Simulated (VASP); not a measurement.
# Zone-centre spectra of BN, part 3 of 6

Wanted: which zone-centre modes of BN show in Raman and infrared light. The cell has space group P6_3/mmc. The start is a cell from a database of measured crystal structures.

VASP 6.6.1, plane waves and PAW; the level of theory is named at each step.

So far. Step 3 (Relaxation): The forces stay under 1e-4 eV/Å, and the volume now lies +16.9 % from that of the session's start. The relaxed cell has a = 2.513, c = 7.670 Å (conventional setting).

The database entry behind the starting cell differs from later determinations by our own check (about 0.3 % short, minor phase), so it need not match the best structure at ambient conditions.

### 4. Modes at the zone centre (continued)

Level of this step: PBE; plane waves and PAW (N, B) (VASP).

OUTCAR, selected parts (step 4):

```text
  LATTYP: Found a hexagonal cell.
 ALAT       =     2.5127266371
 C/A-ratio  =     3.0522670671

 Found     28 irreducible k-points:

   k-points           NKPTS =     28   k-points in BZ     NKDIM =     28   number of bands    NBANDS=     14

   dimension x,y,z NGX =    20 NGY =   20 NGZ =   60
   dimension x,y,z NGXF=    40 NGYF=   40 NGZF=  120

   ENCUT  =  520.0 eV  38.22 Ry    6.18 a.u.   4.67  4.67 14.26*2*pi/ulx,y,z

   NELECT =      16.0000    total number of electrons

  Total        0.0108215      0.0108215      0.0707067     -0.0000000      0.0000000      0.0000000
  in kB        0.4134385      0.4134385      2.7013591     -0.0000000      0.0000000      0.0000000
  external PRESSURE =       1.1760787 kB  Pullay stress =       0.0000000 kB

  energy-cutoff  :      520.00
  volume of cell :       41.94
      direct lattice vectors                 reciprocal lattice vectors
     2.512726637  0.000000000  0.000000000     0.397974051  0.229770426  0.000000000
    -1.256363319  2.176085101  0.000000000     0.000000000  0.459540851  0.000000000
     0.000000000  0.000000000  7.669512763     0.000000000  0.000000000  0.130386379

 POSITION                                       TOTAL-FORCE (eV/Angst)
 -----------------------------------------------------------------------------------
      1.25636      0.72536      1.91738         0.000000     -0.000000      0.000000
     -0.00000      1.45072      5.75213        -0.000000     -0.000000      0.000000
      1.25636      0.72536      5.75213        -0.000000      0.000000      0.000000
     -0.00000      1.45072      1.91738         0.000000     -0.000000      0.000000
 -----------------------------------------------------------------------------------
    total drift:                               -0.000000      0.000000      0.000000

 MACROSCOPIC STATIC DIELECTRIC TENSOR (including local field effects in DFT)
 ------------------------------------------------------
           4.289532    -0.000000     0.000000
          -0.000000     4.289532     0.000000
           0.000000    -0.000000     2.194431
 ------------------------------------------------------

 PIEZOELECTRIC TENSOR (including local field effects)  for field in x, y, z        (C/m^2)
          XX          YY          ZZ          XY          YZ          ZX
  --------------------------------------------------------------------------------
  x     0.00000     0.00000     0.00000     0.00000     0.00000     0.00000
  y     0.00000     0.00000     0.00000     0.00000     0.00000     0.00000
  z     0.00000     0.00000     0.00000     0.00000     0.00000     0.00000

 BORN EFFECTIVE CHARGES (including local field effects) (in |e|, cummulative output)
 ---------------------------------------------------------------------------------
 ion    1
    1    -2.71055     0.00000     0.00000
    2     0.00000    -2.71055     0.00000
    3     0.00000    -0.00000    -0.55022
 ion    2
    1    -2.71055     0.00000     0.00000
    2     0.00000    -2.71055     0.00000
    3     0.00000     0.00000    -0.55022
 ion    3
    1     2.71055    -0.00000     0.00000
    2    -0.00000     2.71055     0.00000
    3     0.00000     0.00000     0.55022
 ion    4
    1     2.71055    -0.00000     0.00000
    2    -0.00000     2.71055     0.00000
    3     0.00000     0.00000     0.55022

 Eigenvectors and eigenvalues of the dynamical matrix
 ----------------------------------------------------

   1 f  =   40.231746 THz   252.783518 2PiTHz 1341.986607 cm-1   166.385059 meV
             X         Y         Z           dx          dy          dz
      1.256363  0.725362  1.917378     0.102393   -0.455359   -0.000000
     -0.000000  1.450723  5.752135    -0.102393    0.455359   -0.000000
      1.256363  0.725362  5.752135     0.116535   -0.518250   -0.000000
     -0.000000  1.450723  1.917378    -0.116535    0.518250    0.000000

   2 f  =   40.231746 THz   252.783518 2PiTHz 1341.986607 cm-1   166.385059 meV
             X         Y         Z           dx          dy          dz
      1.256363  0.725362  1.917378    -0.455359   -0.102393   -0.000000
     -0.000000  1.450723  5.752135     0.455359    0.102393    0.000000
      1.256363  0.725362  5.752135    -0.518250   -0.116535   -0.000000
     -0.000000  1.450723  1.917378     0.518250    0.116535    0.000000

   3 f  =   40.213610 THz   252.669566 2PiTHz 1341.381659 cm-1   166.310055 meV
             X         Y         Z           dx          dy          dz
      1.256363  0.725362  1.917378     0.102390   -0.455346   -0.000000
     -0.000000  1.450723  5.752135     0.102390   -0.455346   -0.000000
      1.256363  0.725362  5.752135    -0.116538    0.518262   -0.000000
     -0.000000  1.450723  1.917378    -0.116538    0.518262    0.000000

   4 f  =   40.213610 THz   252.669566 2PiTHz 1341.381659 cm-1   166.310055 meV
             X         Y         Z           dx          dy          dz
      1.256363  0.725362  1.917378    -0.455346   -0.102390   -0.000000
     -0.000000  1.450723  5.752135    -0.455346   -0.102390    0.000000
      1.256363  0.725362  5.752135     0.518262    0.116538   -0.000000
     -0.000000  1.450723  1.917378     0.518262    0.116538    0.000000

   5 f  =   24.024276 THz   150.948975 2PiTHz  801.363572 cm-1    99.356375 meV
             X         Y         Z           dx          dy          dz
      1.256363  0.725362  1.917378     0.000000    0.000000   -0.467383
     -0.000000  1.450723  5.752135     0.000000    0.000000    0.467383
      1.256363  0.725362  5.752135    -0.000000   -0.000000   -0.530615
     -0.000000  1.450723  1.917378     0.000000    0.000000    0.530615

   6 f  =   23.078785 THz   145.008284 2PiTHz  769.825411 cm-1    95.446143 meV
             X         Y         Z           dx          dy          dz
      1.256363  0.725362  1.917378     0.000000   -0.000000    0.466782
     -0.000000  1.450723  5.752135     0.000000    0.000000    0.466782
      1.256363  0.725362  5.752135    -0.000000    0.000000   -0.531144
     -0.000000  1.450723  1.917378     0.000000   -0.000000   -0.531144

   7 f  =    1.584872 THz     9.958046 2PiTHz   52.865648 cm-1     6.554502 meV
             X         Y         Z           dx          dy          dz
      1.256363  0.725362  1.917378    -0.000000   -0.000000    0.530615
     -0.000000  1.450723  5.752135     0.000000    0.000000   -0.530615
      1.256363  0.725362  5.752135     0.000000    0.000000   -0.467383
     -0.000000  1.450723  1.917378    -0.000000   -0.000000    0.467383

   8 f  =    0.579427 THz     3.640648 2PiTHz   19.327609 cm-1     2.396317 meV
             X         Y         Z           dx          dy          dz
      1.256363  0.725362  1.917378    -0.119109    0.517664   -0.000000
     -0.000000  1.450723  5.752135     0.119109   -0.517664   -0.000000
      1.256363  0.725362  5.752135     0.104655   -0.454845   -0.000000
     -0.000000  1.450723  1.917378    -0.104655    0.454845   -0.000000

   9 f  =    0.579427 THz     3.640648 2PiTHz   19.327609 cm-1     2.396317 meV
             X         Y         Z           dx          dy          dz
      1.256363  0.725362  1.917378    -0.517664   -0.119109   -0.000000
     -0.000000  1.450723  5.752135     0.517664    0.119109   -0.000000
      1.256363  0.725362  5.752135     0.454845    0.104655   -0.000000
     -0.000000  1.450723  1.917378    -0.454845   -0.104655   -0.000000

  10 f/i=    0.001284 THz     0.008067 2PiTHz    0.042825 cm-1     0.005310 meV
             X         Y         Z           dx          dy          dz
      1.256363  0.725362  1.917378    -0.000000    0.000000   -0.531144
     -0.000000  1.450723  5.752135    -0.000000    0.000000   -0.531144
      1.256363  0.725362  5.752135    -0.000000    0.000000   -0.466782
     -0.000000  1.450723  1.917378    -0.000000    0.000000   -0.466782

  11 f/i=    0.002806 THz     0.017634 2PiTHz    0.093615 cm-1     0.011607 meV
             X         Y         Z           dx          dy          dz
      1.256363  0.725362  1.917378     0.046623    0.529153    0.000000
     -0.000000  1.450723  5.752135     0.046623    0.529153    0.000000
      1.256363  0.725362  5.752135     0.040963    0.464915    0.000000
     -0.000000  1.450723  1.917378     0.040963    0.464915    0.000000

  12 f/i=    0.002806 THz     0.017634 2PiTHz    0.093615 cm-1     0.011607 meV
             X         Y         Z           dx          dy          dz
      1.256363  0.725362  1.917378     0.529153   -0.046623   -0.000000
     -0.000000  1.450723  5.752135     0.529153   -0.046623   -0.000000
      1.256363  0.725362  5.752135     0.464915   -0.040963   -0.000000
     -0.000000  1.450723  1.917378     0.464915   -0.040963   -0.000000

 MACROSCOPIC STATIC DIELECTRIC TENSOR IONIC CONTRIBUTION
 ------------------------------------------------------
           1.570809    -0.000000     0.000000
          -0.000000     1.570809    -0.000000
           0.000000    -0.000000     0.196512
 ------------------------------------------------------

 ELASTIC MODULI CONTR FROM IONIC RELAXATION (kBar)
 Direction    XX          YY          ZZ          XY          YZ          ZX
 --------------------------------------------------------------------------------
 XX        -409.7989    409.7989      0.0000      0.0000      0.0000     -0.0000
 YY         409.7989   -409.7989     -0.0000      0.0000     -0.0000      0.0000
 ZZ           0.0000     -0.0000     -0.0000     -0.0000     -0.0000      0.0000
 XY           0.0000      0.0000     -0.0000   -409.7989     -0.0000      0.0000
 YZ           0.0000     -0.0000     -0.0000     -0.0000     -0.0000      0.0000
 ZX          -0.0000      0.0000      0.0000      0.0000      0.0000     -0.0000
 --------------------------------------------------------------------------------

 PIEZOELECTRIC TENSOR IONIC CONTR  for field in x, y, z        (C/m^2)
          XX          YY          ZZ          XY          YZ          ZX
  --------------------------------------------------------------------------------
  x    -0.00000     0.00000     0.00000    -0.00000     0.00000    -0.00000
  y    -0.00000     0.00000     0.00000     0.00000     0.00000    -0.00000
  z    -0.00000     0.00000     0.00000     0.00000     0.00000    -0.00000

[... 2 parts as in an earlier step ...]

[... 3 further parts left out ...]
```

The gap is read on the k-mesh alone, so it is an upper bound where the band edges lie off the mesh. Energies printed during the response cycles are not total energies of the cell.

Numbers from this step:

| Quantity | Value |
| --- | --- |
| pressure of the cell | 0.1176 GPa |
| largest force of the cell | 0 eV/Å |
| Fermi energy | 1.206 eV |
| gap on the k-mesh | 4.535 eV |
| least direct gap on the k-mesh | 4.845 eV |

Electronic dielectric tensor with local fields:

```
4.29 0.00 0.00
0.00 4.29 0.00
0.00 0.00 2.19
```

Ionic part of the static dielectric tensor:

```
1.57 0.00 0.00
0.00 1.57 0.00
0.00 0.00 0.20
```

Born effective charge (e), principal values of the symmetric part by kind of site:

```csv
atom,atoms with these values,low,middle,high,mean
N1,2,-2.71,-2.71,-0.55,-1.99
B3,2,0.55,2.71,2.71,1.99
```

In full for N1:

```
-2.71  0.00  0.00
 0.00 -2.71  0.00
 0.00  0.00 -0.55
```

Lines of the infrared spectrum (strongest = 100):

```csv
position (cm⁻¹),lines merged,"squared mode dipole, relative"
19,2,0.0
53,1,0.0
770,1,2.1
801,1,0.0
1341,2,100
1342,2,0.0
```

Transverse limit, no LO-TO splitting. The modes at Γ (shares of kinetic energy by element, %):

```csv
mode,frequency (cm⁻¹),symmetry,IR,N %,B %
1,-0.1,acoustic,8.5e-9,56,44
2,-0.1,acoustic,8.5e-9,56,44
3,0.0,acoustic,3.4e-9,56,44
4,19.3,E2g,0,56,44
5,19.3,E2g,0,56,44
6,52.9,Bg,0,56,44
7,769.8,A2u,0.099,44,56
8,801.4,Bg,0,44,56
9,1341.4,E1u,2.4,44,56
10,1341.4,E1u,2.4,44,56
11,1342.0,E2g,0,44,56
12,1342.0,E2g,0,44,56
```

Displacements in mode 5 (19.3 cm⁻¹), the largest set to 1:
```
N1  -0.23  1.00  0.00
N2   0.23 -1.00  0.00
B3   0.23 -1.00  0.00
B4  -0.23  1.00  0.00
```

Displacements in mode 6 (52.9 cm⁻¹), the largest set to 1:
```
N1   0.00  0.00  1.00
N2   0.00  0.00 -1.00
B3   0.00  0.00 -1.00
B4   0.00  0.00  1.00
```

The mean electronic (clamped-ion) dielectric constant is 3.59. The three acoustic modes come out within 0.094 cm⁻¹ of zero.

Wall times in the study that this comes from, which may hold more runs than are used here (VASP, PBE, BN, 4 atoms, cutoff 520 eV), all on 2 MPI ranks of AMD EPYC 7R13 (Zen 3), shared host:

| run | k-mesh | runs | wall time |
| --- | --- | --- | --- |
| cell relaxation | 12×12×4 | 2 | 1.9 to 3.2 min each |
| DFPT phonons and dielectric response | 10×10×3 | 1 | 3.8 min |
| dielectric response | 10×10×3 | 8 | 2 to 4.2 min each |

[end of part 3 of 6]

[Lines on the potential files, build, host, timing and source positions are cut from VASP's logs without a mark.]

[Logs are printed without paths, hosts, clocks, repeated set-up lines and the standing remarks that a program may print on its own settings, such as how far it seeks lower states.]

[Hosts, paths, dates, database ids (printed as entryN), source tags and the programs' standing remarks are cut or masked in the printed files.]
